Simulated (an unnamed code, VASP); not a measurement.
## TlBr in two plane-wave programs

Wanted: the spread between two codes on one cell, functional and k mesh. The cell is taken from a series of VASP runs on this material, whose earlier steps may have relaxed, scaled or displaced it; both programs get it as it stands.

Method: plane waves, with VASP 6.6.1 beside it; band structure at HSE06, in the unnamed code.

## 1. Set-up

Symmetry: Pm-3m, No. 221, cubic system. The conventional cell has a = 3.980 Å, b = 3.980 Å, c = 3.980 Å, α = 90.00°, β = 90.00°, γ = 90.00°. Tl has 8 Br at 3.45 Å nearest. Nearest to Br lie 8 Tl at 3.45 Å. Farther neighbours and most contacts between anions are not listed.

As a file:

```cif
data_structure
_symmetry_space_group_name_H-M 'P 1'
_symmetry_Int_Tables_number 1
_cell_length_a 3.9800
_cell_length_b 3.9800
_cell_length_c 3.9800
_cell_angle_alpha 90.000
_cell_angle_beta 90.000
_cell_angle_gamma 90.000
_cell_volume 63.04
loop_
_atom_site_label
_atom_site_type_symbol
_atom_site_fract_x
_atom_site_fract_y
_atom_site_fract_z
_atom_site_occupancy
Tl1 Tl 0.00000 0.00000 0.00000 1
Br2 Br 0.50000 0.50000 0.50000 1
```

## 2. The unnamed code: band structure, HSE06

The unnamed code runs on its default PAW (the set named soft_2) files.

Levels along a path test the potential and the projectors away from the mesh points.

Input file input.yaml:

```yaml
crystal:
  lattice:
    - [3.98, 0.0, 0.0]
    - [0.0, 3.98, 0.0]
    - [0.0, 0.0, 3.98]
  atoms:
    - { symbol: Tl, position: [0.0, 0.0, 0.0] }
    - { symbol: Br, position: [0.5, 0.5, 0.5] }
hamiltonian:
  xc: { exchange: pbe, correlation: pbe, exx: { coeff: 0.25, omega: 0.2 } }
  pseudopotentials: { kind: paw }
kpoints:
  mp_grid: { grid: [4, 4, 4] }
  band_path:
    path:
      - [0.0, 0.0, 0.0]
      - [0.0, 0.28571, 0.0]
      - [0.0, 0.5, 0.0]
      - [0.28571, 0.5, 0.0]
      - [0.42857, 0.42857, 0.0]
      - [0.14286, 0.14286, 0.0]
      - [0.07143, 0.07143, 0.07143]
      - [0.35714, 0.35714, 0.35714]
      - [0.35714, 0.5, 0.35714]
      - [0.07143, 0.5, 0.07143]
      - [0.5, 0.5, 0.14286]
      - [0.5, 0.5, 0.5]
    npoints: 1
scf:
  occupations: { method: gaussian, width: 0.02 }
  n_extra_bands: 7
output:
  forces: true
  stress: true
  eigenvalues: true
```

Run with:

```console
$ dft run input.yaml --threads 4 --pin off --max-ram 9216MiB --backend cpu --events-out ev --progress --plain --runs-dir out
```

Numbers of over 12 decimals in the logs are rounded to 6 here.

The program printed:

```text
Warning: output.stress: scf.convergence.dr2_threshold = 1e-7 eV (the SCF's general default) is looser than the 2e-10 eV advised for a printed stress (1e-10 eV for each atom of the cell: 2). What an SCF threshold leaves in a stress goes as its square root, and in the free energy as the threshold itself, and one threshold admits the most on a small cell: [figures from the program's tests cut] Set scf.convergence.dr2_threshold to 2e-10 eV or tighter. The threshold is an SCF's pass mark: one that does not reach it within its budget of iterations ends unconverged, or closes short of it on a stop that the run arms, and scf.convergence.dr2_threshold's page says what that costs each kind of run
Warning: output.stress: scf.exx.energy_threshold = 1e-6 eV is looser than the 2e-8 eV advised for a stress under a hybrid functional (1e-8 eV for each atom of the cell: 2). Every SCF of the exchange loop can meet its threshold on dr2 while the loop round them stops early: no threshold on dr2 bounds what that leaves in the stress. Set scf.exx.energy_threshold to 2e-8 eV or tighter. The threshold is the loop's pass mark: a loop that does not reach it within its budget of cycles ends unconverged, and scf.exx.energy_threshold's page has the law
scf.n_extra_bands = 7 over 10 filled bands (N_el = 20.0): the run solves 17 bands
Engine: dft, aarch64-unknown-linux-gnu
Pseudopotentials: kind: paw
Pseudopotential: Tl, paw, valence charge 13, recommended cutoff 420 eV (normal), Tl.paw
Pseudopotential: Br, paw, valence charge 7, recommended cutoff 420 eV (normal), Br.paw
Functional definition: unnamed
  parameter a_1 = 0.25
  parameter omega_1 = 0.2/angstrom
  exchange = pbe_x + (-a_1)*pbe_x_sr(omega_1) + a_1*exact_x_sr(omega_1)
  correlation = pbe_c
Crystal: 2 atoms, lattice volume = 63.045 Å³
Basis set: ecut = 420 eV, 1237 PW (Γ), exchange–correlation on 54×54×54 points (8 copies of the dense FFT grid, shifted against one another)
Bands: 17, of which v1, the nominal top of the filled ones, is band 10 counted from 1 (9 counted from 0)
Symmetry: 48 space group operations
Space group: Pm-3m (ITA 221), of the structure as read, at distance tolerance 4.0e-5 Å
k-points: 10 of 64
Non-local potential: Tl, projectors of the file, l = 0: 2, l = 1: 2, l = 2: 2, l = 3: 1
Non-local potential: Br, projectors of the file, l = 0: 2, l = 1: 2, l = 2: 2
PAW form: soft (Blöchl's): semilocal exchange-correlation on the pseudo side does not see the compensation charge
PAW frozen core: Tl, regenerated for the run's functional, and the local potential with it (the file was generated under x = pbe(κ = 0.804, μ = 0.219515), c = pbe(β = 0.066725))
PAW frozen core: Br, regenerated for the run's functional, and the local potential with it (the file was generated under x = pbe(κ = 0.804, μ = 0.219515), c = pbe(β = 0.066725))
PAW one-centre angular grid: Tl, 590 points (default); XC on 64 Gauss nodes
PAW one-centre angular grid: Br, 110 points (default); XC on 64 Gauss nodes
Initial density: superposition of atomic densities (neutral atoms: chi_scale 0, normalization atom), corrected by the library's trained network
Initial wavefunctions: pseudopotential atomic-orbital guess
Functional: x = pbe(κ = 0.804, μ = 0.219515), c = pbe(β = 0.066725), warm-up for x = pbe(κ = 0.804, μ = 0.219515) + 0.25 (exact − pbe) at short range (hse, ω = 0.2 Å⁻¹), c = pbe(β = 0.066725)
SCF iter   1: F=—  HF=-14228.979651 eV  |F-HF|=—  |Δ(HF+E_count)|=         —  Δρ=1.28e-3  dr2=1.63e-3  ethr=1.77e-3  ⟨swp⟩=12.1  Hψ=877  notcnv=0
preconditioner: auto → none  [insulator: Δε(μ)=1.827 eV  Ē_g=15.567 eV  σ=0.020 eV  W_gap=1.00  n_scr=18 (ndim 8)  ℏωp=20.9 eV  f_vac=0.000  D(μ)=0.00/eV (n_scr^D=0)]
iter 2 solved again at ethr=5.45e-7 eV; its pass at ethr=8.17e-6 eV (dr2=1.09e-4 eV) is discarded
SCF iter   2: F=-14228.979328 eV  HF=-14228.979390 eV  |F-HF|=6.15e-5  |Δ(HF+E_count)|=   2.61e-4  Δρ=3.04e-4  dr2=1.09e-4  ethr=5.45e-7  ⟨swp⟩=2.6  Hψ=796  notcnv=0  defer=2
SCF 1 stopped early in 2 iterations: F = -14228.979328 eV  dr2 = 1.09e-4
  greatest PAW one-centre occupation: 0.967 electrons in one spin orbital (limit 2), on the Tl atom at site 0 (counted from 0), in its partial waves of l = 2
Initial density: handed on by an earlier stage of this run
Initial wavefunctions: those handed on with the density
Functional: x = pbe(κ = 0.804, μ = 0.219515) + 0.25 (exact − pbe) at short range (hse, ω = 0.2 Å⁻¹), c = pbe(β = 0.066725)
Exchange kernel: α = 0.2500, screened, ω = 0.2000 Å⁻¹, Wigner–Seitz truncation, v(0) = 1112.9936 eV·Å³, q-mesh 4×4×4, nearest image of the exchange supercell L = 15.92 Å, pair-density grid 20×20×20, without the augmentation charges, whose exchange is taken in its separable form by FFT convolution over the k-point mesh (sized by the pseudopotential files, 27×27×27 at the most), smooth part of the exact exchange by density-matrix convolution
Frozen-core exchange: fock
SCF iter   1: F=—  HF=-14234.385910 eV  |F-HF|=—  |Δ(HF+E_count)|=         —  Δρ=5.15e-3  dr2=1.98e-2  ethr=5.45e-6  ⟨swp⟩=6.1  Hψ=792  notcnv=0
preconditioner: auto → none  [insulator: Δε(μ)=2.602 eV  Ē_g=17.512 eV  σ=0.020 eV  W_gap=1.00  n_scr=18 (ndim 8)  ℏωp=20.9 eV  f_vac=0.000  D(μ)=0.00/eV (n_scr^D=0)]
SCF iter   2: F=—  HF=-14234.378868 eV  |F-HF|=—  |Δ(HF+E_count)|=   7.04e-3  Δρ=1.66e-3  dr2=1.69e-3  ethr=5.45e-6  ⟨swp⟩=3.2  Hψ=458  notcnv=0
SCF iter   3: F=—  HF=-14234.382808 eV  |F-HF|=—  |Δ(HF+E_count)|=   3.94e-3  Δρ=8.50e-4  dr2=5.15e-4  ethr=5.45e-6  ⟨swp⟩=3.1  Hψ=335  notcnv=0  defer=1
SCF iter   4: F=—  HF=-14234.382622 eV  |F-HF|=—  |Δ(HF+E_count)|=   1.86e-4  Δρ=1.51e-4  dr2=1.51e-5  ethr=2.44e-6  ⟨swp⟩=2.0  Hψ=276  notcnv=0
SCF iter   5: F=-14234.382639 eV  HF=-14234.382640 eV  |F-HF|=8.15e-7  |Δ(HF+E_count)|=   1.85e-5  Δρ=3.21e-5  dr2=1.63e-6  ethr=5.93e-8  ⟨swp⟩=3.5  Hψ=364  notcnv=0
SCF 2 stopped early in 5 iterations: F = -14234.382639 eV  dr2 = 1.63e-6
  greatest PAW one-centre occupation: 0.969 electrons in one spin orbital (limit 2), on the Tl atom at site 0 (counted from 0), in its partial waves of l = 2
hybrid outer 1: dexx = +4.726e-3 eV, tail = 1.30e-5 eV
Exchange kernel: α = 0.2500, screened, ω = 0.2000 Å⁻¹, Wigner–Seitz truncation, v(0) = 1112.9936 eV·Å³, q-mesh 4×4×4, nearest image of the exchange supercell L = 15.92 Å, pair-density grid 20×20×20, without the augmentation charges, whose exchange is taken in its separable form by FFT convolution over the k-point mesh (sized by the pseudopotential files, 27×27×27 at the most), smooth part of the exact exchange by density-matrix convolution
Frozen-core exchange: fock
SCF iter   1: F=—  HF=-14234.382723 eV  |F-HF|=—  |Δ(HF+E_count)|=         —  Δρ=4.91e-5  dr2=1.07e-6  ethr=3.26e-7  ⟨swp⟩=5.4  Hψ=504  notcnv=0
preconditioner: auto → none  [insulator: Δε(μ)=2.562 eV  Ē_g=17.467 eV  σ=0.020 eV  W_gap=1.00  n_scr=18 (ndim 8)  ℏωp=20.9 eV  f_vac=0.000  D(μ)=0.00/eV (n_scr^D=0)]
SCF iter   2: F=—  HF=-14234.382723 eV  |F-HF|=—  |Δ(HF+E_count)|=   4.25e-7  Δρ=1.76e-5  dr2=1.07e-7  ethr=4.67e-9  ⟨swp⟩=3.0  Hψ=335  notcnv=0
SCF iter   3: F=—  HF=-14234.382723 eV  |F-HF|=—  |Δ(HF+E_count)|=   1.85e-7  Δρ=5.85e-6  dr2=1.45e-8  ethr=3.79e-10  ⟨swp⟩=3.5  Hψ=345  notcnv=0  defer=2
SCF iter   4: F=-14234.382723 eV  HF=-14234.382723 eV  |F-HF|=3.69e-10  |Δ(HF+E_count)|=   3.67e-9  Δρ=1.05e-6  dr2=6.96e-10  ethr=5.92e-11  ⟨swp⟩=3.5  Hψ=415  notcnv=0  defer=2
SCF 3 converged in 4 iterations: F = -14234.382723 eV  dr2 = 6.96e-10
  Residual-converged pass: ⟨swp⟩=3.1  Hψ=309  notcnv=0  max |occ|·‖R‖ = 2.4e-6 eV (tolerance 2.4e-6 eV)  dr2=7.04e-10  dr2_onsite=4.68e-11  max |Δocc| = 0.0e0
hybrid outer 2: dexx = +2.618e-7 eV, tail = 4.80e-9 eV, Δε = 3.71e-3 eV (about 7.02e-5 eV left of the loop's levels)
NSCF: frozen V_eff on 12 k-points
hybrid SCF converged: 2 outer / 9 inner (+2 warm-up), last move |dexx| = 2.62e-7 eV, tail = 4.80e-9 eV
Stability not checked: this state was not tested for a lower state beside it, because the functional holds exact exchange (a hybrid, or Hartree-Fock), whose exchange loop this test does not read (fock_operator; see scf.lower_state_search)
Free energy (F): -14234.382723 eV
Frozen-core exchange: fock
Harris-Foulkes:  -14234.382723 eV  (|F-HF|=3.69e-10)
Internal energy: -14234.382723 eV  (E = F + TS)
E sigma→0 (E₀):  -14234.382723 eV
Fermi energy:    5.939798 eV
--- Per-component energies (eV) ---
  E_band       = -70.331830
  E_kinetic    = 465.925729
  E_local      = -1222.878414  (includes V_loc(G=0)·N_el)
  E_nonlocal   = 387.009460
  E_hartree    = 428.852373
  E_xc         = -391.851876
  E_vxc        = -196.467867  (∫ρ·V_xc dr)
  E_exx        = -41.343536  (= α·E_x^exact, valence–valence)
  E_paw        = -12477.288388  (= ΣΔE_a)
  E_vpaw       = -278.938100  (= ΣTr[D̂ρ^β])
  E_aug_tail   = 0.000033  (compensation charges beyond the density's cutoff)
  E_ewald      = -1382.950630
  E_core_change = 0.142526  (= ΣΔE_core)
  E_smearing   = -0.000000  (= −TS)
  E_closure    = -0.000000  (closes the sum)
  Σ components = -14234.382723   (vs F -14234.382723, Δ=0.00e0)
--- Forces (eV/Å), atoms counted from 1 ---
  atom   1  Tl    -0.00000000     0.00000000     0.00000000
  atom   2  Br     0.00000000     0.00000000     0.00000000
  max |Σ_I F_I| component: 1.45e-30 eV/Å
--- Stress (GPa, compression-positive) ---
        1.026167       0.000000       0.000000
        0.000000       1.026167       0.000000
        0.000000       0.000000       1.026167
  P = ⅓ Tr σ = 1.0262 GPa (10.262 kbar)
--- Band table (eV; the first three rows and the last of 10) ---
  k-point 0: bands = [... 6 lower, -0.1728, 3.0442, 3.0442, 3.0442, 12.4955, 12.4955, 12.9636, 12.9636, ... 3 higher]
  k-point 1: bands = [... 6 lower, -0.7993, 3.2935, 3.2935, 3.6105, 9.5565, 12.1395, 12.1395, 12.8944, ... 3 higher]
  k-point 2: bands = [... 6 lower, -1.3619, 3.5699, 3.5699, 4.6585, 7.2211, 11.3525, 11.3525, 13.5567, ... 3 higher]
  k-point 9: bands = [... 6 lower, 1.9204, 2.3446, 2.3446, 2.3446, 7.4879, 7.4879, 7.4879, 18.6546, ... 3 higher]
```

Elapsed: 18 s, on 4 threads of Arm Neoverse V2, shared host; peak memory 0.85 GiB.

The column dr2 measures how far the density is from self-consistency, as an energy; F and HF (Harris–Foulkes) agree once it is small.

## 3. VASP: band structure, HSE06

The same cell, functional, mesh and smearing now go to VASP, with its own data sets and cutoff.

Lines of VASP's logs that name or quote its potential files are left out.

The run reads the wave functions of an earlier VASP run, which isn't shown here.

Input file INCAR:

```
SYSTEM = TlBr
PREC = Accurate
ENCUT = 400
EDIFF = 1E-06
NELM = 100
ISMEAR = 0
SIGMA = 0.02
LREAL = .FALSE.
ALGO = Normal
LHFCALC = .TRUE.
AEXX = 0.25
GGA = PE
HFSCREEN = 0.2
LASPH = .TRUE.
NBANDS = 16
PRECFOCK = Fast
LORBIT = 11
LWAVE = .FALSE.
LCHARG = .FALSE.
KPAR = 4
ISIF = 2
```

Input file POSCAR:

```
TlBr
1.0
    3.9800000000      0.0000000000      0.0000000000
    0.0000000000      3.9800000000      0.0000000000
    0.0000000000      0.0000000000      3.9800000000
Tl Br
1 1
Direct
    0.0000000000      0.0000000000      0.0000000000
    0.5000000000      0.5000000000      0.5000000000
```

Input file KPOINTS:

```
Automatic mesh
0
Gamma
4 4 4
0 0 0
```

Input file KPOINTS_OPT:

```
Line mode
8
Line-mode
Reciprocal
  0.00000000   0.00000000   0.00000000 GAMMA
  0.00000000   0.50000000   0.00000000 X

  0.00000000   0.50000000   0.00000000 X
  0.50000000   0.50000000   0.00000000 M

  0.50000000   0.50000000   0.00000000 M
  0.00000000   0.00000000   0.00000000 GAMMA

  0.00000000   0.00000000   0.00000000 GAMMA
  0.50000000   0.50000000   0.50000000 R

  0.50000000   0.50000000   0.50000000 R
  0.00000000   0.50000000   0.00000000 X

  0.50000000   0.50000000   0.00000000 M
  0.50000000   0.50000000   0.50000000 R
```

PAW data sets: Tl_d and Br (PBE family, release 64).

Run with:

```console
$ mpirun -np 4 vasp_std
```

The program printed:

```text
[banner, memory and clock lines left out]
running    4 mpi-ranks, on    1 nodes
 distrk:  each k-point on    1 cores,    4 groups
 distr:  one band on    1 cores,    1 groups

 POSCAR found type information on POSCAR TlBr
 POSCAR found :  2 types and       2 ions
 LDA part: xc-table for (Slater+PW92), standard interpolation
 found WAVECAR, reading the header
 POSCAR, INCAR and KPOINTS ok, starting setup
 FFT: planning ... GRIDC
 FFT: planning ... GRID_SOFT
 FFT: planning ... GRID
 reading WAVECAR
 the WAVECAR file was read successfully
 initial charge from wavefunction
 entering main loop
       N       E                     dE             d eps       ncg     rms          rms(c)
DAV:   1    -0.659903212325E+01   -0.65990E+01   -0.32487E-01   320   0.423E+00    0.844E-01
DAV:   2    -0.660042719507E+01   -0.13951E-02   -0.27738E-02   344   0.837E-01    0.478E-01
DAV:   3    -0.659888236588E+01    0.15448E-02   -0.28276E-03   384   0.382E-01    0.243E-01
DAV:   4    -0.659863281611E+01    0.24955E-03   -0.64159E-04   344   0.170E-01    0.140E-01
DAV:   5    -0.659857566366E+01    0.57152E-04   -0.79638E-05   368   0.633E-02    0.838E-02
DAV:   6    -0.659855186855E+01    0.23795E-04   -0.11119E-05   344   0.269E-02    0.477E-02
DAV:   7    -0.659854326133E+01    0.86072E-05   -0.42320E-06   360   0.152E-02    0.265E-02
DAV:   8    -0.659854048541E+01    0.27759E-05   -0.15949E-06   336   0.904E-03    0.147E-02
DAV:   9    -0.659853976036E+01    0.72506E-06   -0.57833E-07   184   0.553E-03
   1 F= -.65985398E+01 E0= -.65985398E+01  d E =-.806397E-14
 Start KPOINTS_OPT (optional k-point list driver)
k-point batch [1-10\48]
       N       E                     dE             ncg
DAV:   1    -0.328190327436E+02   -0.26349E+04      320
DAV:   2    -0.117657108880E+04   -0.11438E+04      400
DAV:   3    -0.123525581366E+04   -0.58685E+02      376
DAV:   4    -0.123599479317E+04   -0.73898E+00      440
DAV:   5    -0.123599856063E+04   -0.37675E-02      408
DAV:   6    -0.123599860904E+04   -0.48410E-04      384
DAV:   7    -0.123599861011E+04   -0.10749E-05      352
DAV:   8    -0.123599861016E+04   -0.48766E-07      304
[...]
k-point batch [41-48\48]
       N       E                     dE             ncg
DAV:   1     0.706908708142E+03   -0.50947E+04      272
DAV:   2    -0.124237418728E+03   -0.83115E+03      320
DAV:   3    -0.160271192902E+03   -0.36034E+02      296
DAV:   4    -0.160685546905E+03   -0.41435E+00      328
DAV:   5    -0.160687605402E+03   -0.20585E-02      320
DAV:   6    -0.160687625831E+03   -0.20429E-04      320
DAV:   7    -0.160687626170E+03   -0.33883E-06      232
```

(Part 1 of 2 ends here.)

[Lines on the potential files, build, host, timing and source positions are cut from VASP's logs without a mark.]

[Logs are printed without paths, hosts, clocks, repeated set-up lines and the standing remarks that a program may print on its own settings, such as how far it seeks lower states.]

[Hosts, paths, dates, database ids (printed as entryN), source tags and the programs' standing remarks are cut or masked in the printed files.]
